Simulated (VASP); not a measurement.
# GaNi (Pm-3m) in VASP: notebook, part 2 of 2

VASP 6.6.1.

### Step 3. Single point, r2SCAN

This run uses another cell than the first one, of 11.92 Å³/atom, 1.031 times its volume.

The input, POSCAR:

```
GaNi
1.0
    2.8778673291      0.0000000000      0.0000000000
    0.0000000000      2.8778673291      0.0000000000
    0.0000000000      0.0000000000      2.8778673291
Ga Ni
1 1
Direct
    0.0000000000      0.0000000000      0.0000000000
    0.5000000000      0.5000000000      0.5000000000
```

The input, INCAR.step1:

```
SYSTEM = GaNi
  ALGO = Normal
  EDIFF = 1E-4
  ENCUT = 520
  GGA = PE
  ISMEAR = 0
  LASPH = .TRUE.
  LCHARG = .FALSE.
  LREAL = .FALSE.
  LWAVE = .TRUE.
  NBANDS = 18
  NELM = 100
  PREC = Accurate
  SIGMA = 0.1
```

The input, INCAR.step2:

```
SYSTEM = GaNi
  ALGO = Normal
  EDIFF = 1E-6
  ENCUT = 520
  ISIF = 2
  ISMEAR = 0
  ISTART = 1
  LASPH = .TRUE.
  LCHARG = .FALSE.
  LMIXTAU = .TRUE.
  LREAL = .FALSE.
  LWAVE = .FALSE.
  METAGGA = R2SCAN
  NBANDS = 18
  NELM = 100
  PREC = Accurate
  SIGMA = 0.1
```

The input, KPOINTS:

```
k-points
0
G
  14 14 14
  0 0 0
```

Potentials or basis: VASP PAW PBE potentials, release 64 (Ga_d, Ni).

Run with:

```
$ cat potpaw_PBE.64/Ga_d/POTCAR potpaw_PBE.64/Ni/POTCAR > POTCAR
$ cp INCAR.step1 INCAR
$ mpirun -np 1 vasp_std > vasp.out
$ cp INCAR.step2 INCAR
$ mpirun -np 1 vasp_std > vasp.out
```

OUTCAR:

```text
SYSTEM = GaNi
   EDIFF = 1E-6
   ENCUT = 520
   ISIF = 2
   ISMEAR = 0
   ISTART = 1
   LASPH = .TRUE.
   LREAL = .FALSE.
   METAGGA = R2SCAN
   NELM = 100
   PREC = Accurate

 ion  position               nearest neighbor table
   1  0.000  0.000  0.000-   2 2.49   2 2.49   2 2.49   2 2.49   2 2.49   2 2.49   2 2.49   2 2.49

   2  0.500  0.500  0.500-   1 2.49   1 2.49   1 2.49   1 2.49   1 2.49   1 2.49   1 2.49   1 2.49

  LATTYP: Found a simple cubic cell.
 ALAT       =     2.8778673291

  Lattice vectors:

 A1 = (   2.8778673291,   0.0000000000,   0.0000000000)
 A2 = (   0.0000000000,   2.8778673291,   0.0000000000)
 A3 = (   0.0000000000,   0.0000000000,   2.8778673291)

Analysis of symmetry for initial positions (statically):
=====================================================================
 Subroutine PRICEL returns:
 Original cell was already a primitive cell.

 Routine SETGRP: Setting up the symmetry group for a
 simple cubic supercell.

 Subroutine GETGRP returns: Found 48 space group operations
 (whereof 48 operations were pure point group operations)
 out of a pool of 48 trial point group operations.

The static configuration has the point symmetry O_h .

Analysis of symmetry for dynamics (positions and initial velocities):
=====================================================================
 Subroutine PRICEL returns:
 Original cell was already a primitive cell.

 Routine SETGRP: Setting up the symmetry group for a
 simple cubic supercell.

 Subroutine GETGRP returns: Found 48 space group operations
 (whereof 48 operations were pure point group operations)
 out of a pool of 48 trial point group operations.

The dynamic configuration has the point symmetry O_h .

 Subroutine INISYM returns: Found 48 space group operations
 (whereof 48 operations are pure point group operations),
 and found     1 'primitive' translations

----------------------------------------------------------------------------------------

                                     Primitive cell

  volume of cell :      23.8348

  direct lattice vectors                    reciprocal lattice vectors
     2.877867329  0.000000000  0.000000000     0.347479535  0.000000000  0.000000000
     0.000000000  2.877867329  0.000000000     0.000000000  0.347479535  0.000000000
     0.000000000  0.000000000  2.877867329     0.000000000  0.000000000  0.347479535

  length of vectors
     2.877867329  2.877867329  2.877867329     0.347479535  0.347479535  0.347479535

  position of ions in fractional coordinates (direct lattice)
     0.000000000  0.000000000  0.000000000
     0.500000000  0.500000000  0.500000000

  ion indices of the primitive-cell ions
   primitive index   ion index
                 1           1
                 2           2

----------------------------------------------------------------------------------------

 KPOINTS: k-points

Automatic generation of k-mesh.
 Grid dimensions read from file:
 generate k-points for:   14   14   14

 Generating k-lattice:

  Cartesian coordinates                     Fractional coordinates (reciprocal lattice)
     0.024819967  0.000000000  0.000000000     0.071428571  0.000000000  0.000000000
     0.000000000  0.024819967  0.000000000     0.000000000  0.071428571  0.000000000
     0.000000000  0.000000000  0.024819967     0.000000000  0.000000000  0.071428571

  Length of vectors
     0.024819967  0.024819967  0.024819967

  Shift w.r.t. Gamma in fractional coordinates (k-lattice)
     0.000000000  0.000000000  0.000000000

 Subroutine IBZKPT returns following result:
 ===========================================

 Found    120 irreducible k-points:

 Following reciprocal coordinates:
            Coordinates               Weight
  0.000000  0.000000  0.000000      1.000000
  0.071429  0.000000  0.000000      6.000000
  0.142857  0.000000  0.000000      6.000000
  0.214286  0.000000  0.000000      6.000000
  0.285714  0.000000  0.000000      6.000000
  0.357143  0.000000  0.000000      6.000000
[... 16 lines left out ...]
  0.285714  0.214286  0.000000     24.000000
  0.357143  0.214286  0.000000     24.000000
 [... further k-points ...]
   k-points           NKPTS =    120   k-points in BZ     NKDIM =    120   number of bands    NBANDS=     18
   number of dos      NEDOS =    301   number of ions     NIONS =      2
   total plane-waves  NPLWV =  13824
   dimension x,y,z NGX =    24 NGY =   24 NGZ =   24
   dimension x,y,z NGXF=    48 NGYF=   48 NGZF=   48
   ions per type =               1   1
   NGX,Y,Z   is equivalent  to a cutoff of  13.86, 13.86, 13.86 a.u.
   NGXF,Y,Z  is equivalent  to a cutoff of  27.73, 27.73, 27.73 a.u.
 SYSTEM =  GaNi
   PREC   = accura    normal or accurate (medium, high low for compatibility)
   ISTART =      1    job   : 0-new  1-cont  2-samecut
   ICHARG =      0    charge: 1-file 2-atom 10-const
   ISPIN  =      1    spin polarized calculation?
   LNONCOLLINEAR =      F non collinear calculations
   LSORBIT =      F    spin-orbit coupling
   LASPH  =      T    aspherical Exc in radial PAW
   ENCUT  =  520.0 eV  38.22 Ry    6.18 a.u.   5.35  5.35  5.35*2*pi/ulx,y,z
   NELM   =    100;   NELMIN=  2; NELMDL=  0     # of ELM steps
   EDIFF  = 0.1E-05   stopping-criterion for ELM
   LREAL  =      F    real-space projection
   EDIFFG = 0.1E-04   stopping-criterion for IOM
   NSW    =      0    number of steps for IOM
   IBRION =     -1    ionic relax: 0-MD 1-quasi-New 2-CG
   NFREE  =      0    steps in history (QN), initial steepest desc. (CG)
   ISIF   =      2    stress and relaxation
   ISYM   =      2    0-nonsym 1-usesym 2-fastsym
   POTIM  = 0.5000    time-step for ionic-motion
   TEBEG  =    0.0;   TEEND  =   0.0 temperature during run
   PSTRESS=    0.0 pullay stress
   NELECT =      23.0000    total number of electrons
   NUPDOWN=      -1.0000    fix difference up-down
   EMIN   =  10.00;   EMAX   =-10.00  energy-range for DOS
   EFERMI =   0.00;   METHOD = LEGACY
   ISMEAR =     0;   SIGMA  =   0.10  broadening in eV -4-tet -1-fermi 0-gaus
   EFERMI_NEDOS =   21; number of points for ismear=-14 and -15
   IALGO  =     38    algorithm
   IMIX   =      4    mixing-type and parameters
     AMIX     =   0.40;   BMIX     =  1.00
     AMIX_MAG =   1.60;   BMIX_MAG =  1.00
  volume/ion in A,a.u.               =      11.92        80.42
  Fermi-wavevector in a.u.,A,eV,Ry     =   1.617757  3.057118 35.608329  2.617138
  Thomas-Fermi vector in A             =   2.712130
   LORBIT       =      0    0 simple, 1 ext, 2 COOP (PROOUT), +10 PAW based schemes
   METAGGA = R2SCAN    functional components
   LHFCALC =     F    Hartree Fock is set to
   AEXX    =    0.0000 exact exchange contribution
   IVDW    =     0    specifies the selected vdW correction
   LEPSILON=     F    determine dielectric tensor
   LRPA    =     F    only Hartree local field effects (RPA)
 non-spin polarized calculation
 Gauss-broadening in eV      SIGMA  =   0.10
  energy-cutoff  :      520.00
  volume of cell :       23.83
 maximum number of plane-waves:       660
 NGX is ok and might be reduce to    24
   NGX = 11   NGY = 11   NGZ = 11

 number of electron      23.0000032 magnetization

 Free energy of the ion-electron system (eV)
  ---------------------------------------------------
  ext. energy  EPLUGINS =         0.00000000
  ---------------------------------------------------
  free energy    TOTEN  =       -24.14254597 eV

  energy without entropy =      -24.13858858  energy(sigma->0) =      -24.14056728

 E-fermi :   9.4477     XC(G=0): -14.4862

 val. band max:        9.3644374951   @ k =   0.4286   0.4286   0.2143
 cond. band min:       9.4550726923   @ k =   0.4286   0.3571   0.2143
 fundamental gap:      0.0906351972
 Fermi energy:         9.4476853485

 k-point     1 :       0.0000    0.0000    0.0000
  band No.  band energies     occupation
      1      -6.4060      2.00000
      2      -6.4060      2.00000
      3      -6.0435      2.00000
      4      -6.0435      2.00000
      5      -6.0435      2.00000
      6      -3.4017      2.00000
[... 10 lines left out ...]
     17      22.1787      0.00000
     18      33.3641      0.00000

 k-point     2 :       0.0714    0.0000    0.0000
  band No.  band energies     occupation
      1      -6.4032      2.00000
      2      -6.3922      2.00000
      3      -6.0488      2.00000
      4      -6.0488      2.00000
      5      -6.0424      2.00000
      6      -3.3011      2.00000
[... 10 lines left out ...]
     17      22.7141      0.00000
     18      32.3796      0.00000
[... 442 lines left out ...]
 k-point    24 :       0.3571    0.2143    0.0000
  band No.  band energies     occupation
      1      -6.3050      2.00000
      2      -6.2195      2.00000
      3      -6.1313      2.00000
      4      -6.1126      2.00000
      5      -6.0768      2.00000
      6      -0.0837      2.00000
[... 10 lines left out ...]
     17      25.5890      0.00000
     18      26.6527      0.00000

 [... further k-points ...]
[... 5 lines left out ...]
  --------------------------------------------------------------------------------------
  -------------------------------------------------------------------------------------
  Total        0.0409881      0.0409881      0.0409881      0.0000000      0.0000000      0.0000000
  in kB        2.7552180      2.7552180      2.7552180      0.0000000      0.0000000      0.0000000
  external PRESSURE =       2.7552180 kB  Pullay stress =       0.0000000 kB

 VOLUME and BASIS-vectors are now :
 -----------------------------------------------------------------------------
  energy-cutoff  :      520.00
  volume of cell :       23.83
      direct lattice vectors                 reciprocal lattice vectors
     2.877867329  0.000000000  0.000000000     0.347479535  0.000000000  0.000000000
     0.000000000  2.877867329  0.000000000     0.000000000  0.347479535  0.000000000
     0.000000000  0.000000000  2.877867329     0.000000000  0.000000000  0.347479535

 POSITION                                       TOTAL-FORCE (eV/Angst)
 -----------------------------------------------------------------------------------
      0.00000      0.00000      0.00000         0.000000      0.000000      0.000000
      1.43893      1.43893      1.43893         0.000000      0.000000      0.000000
 -----------------------------------------------------------------------------------
    total drift:                                0.000000      0.000000     -0.000000

  FREE ENERGIE OF THE ION-ELECTRON SYSTEM (eV)
  ---------------------------------------------------
  free  energy   TOTEN  =       -24.1425459750 eV

  energy  without entropy=      -24.1385885756  energy(sigma->0) =      -24.14056728
```

Run time: 95 s. Hardware: 1 thread of Intel Xeon Platinum 8259CL at 2.50GHz (Skylake/Cascade Lake), shared host; peak memory 0.18 GiB.

Results:

- Free energy: -24.1425 eV
- Pressure: 0.3 GPa

Levels at points of the mesh, in eV from the Fermi level:
```csv
k point,band 10,band 11,band 12,band 13,band 14,band 15
"(0.00, 0.00, 0.00)",-1.47,-1.47,5.27,5.27,5.27,10.87
"(0.50, 0.00, 0.00)",-2.35,-1.47,-0.67,10.83,10.83,11.99
"(0.50, 0.50, 0.00)",-1.90,-1.90,-1.02,1.63,2.51,12.25
"(0.50, 0.50, 0.50)",-0.99,0.96,3.60,3.60,3.60,4.23
```

Caveat: the PAW data sets were made with another functional, which shifts forces and pressure a little. Spin polarisation is off, so any magnetic state and its effect on volume and gap are missing.
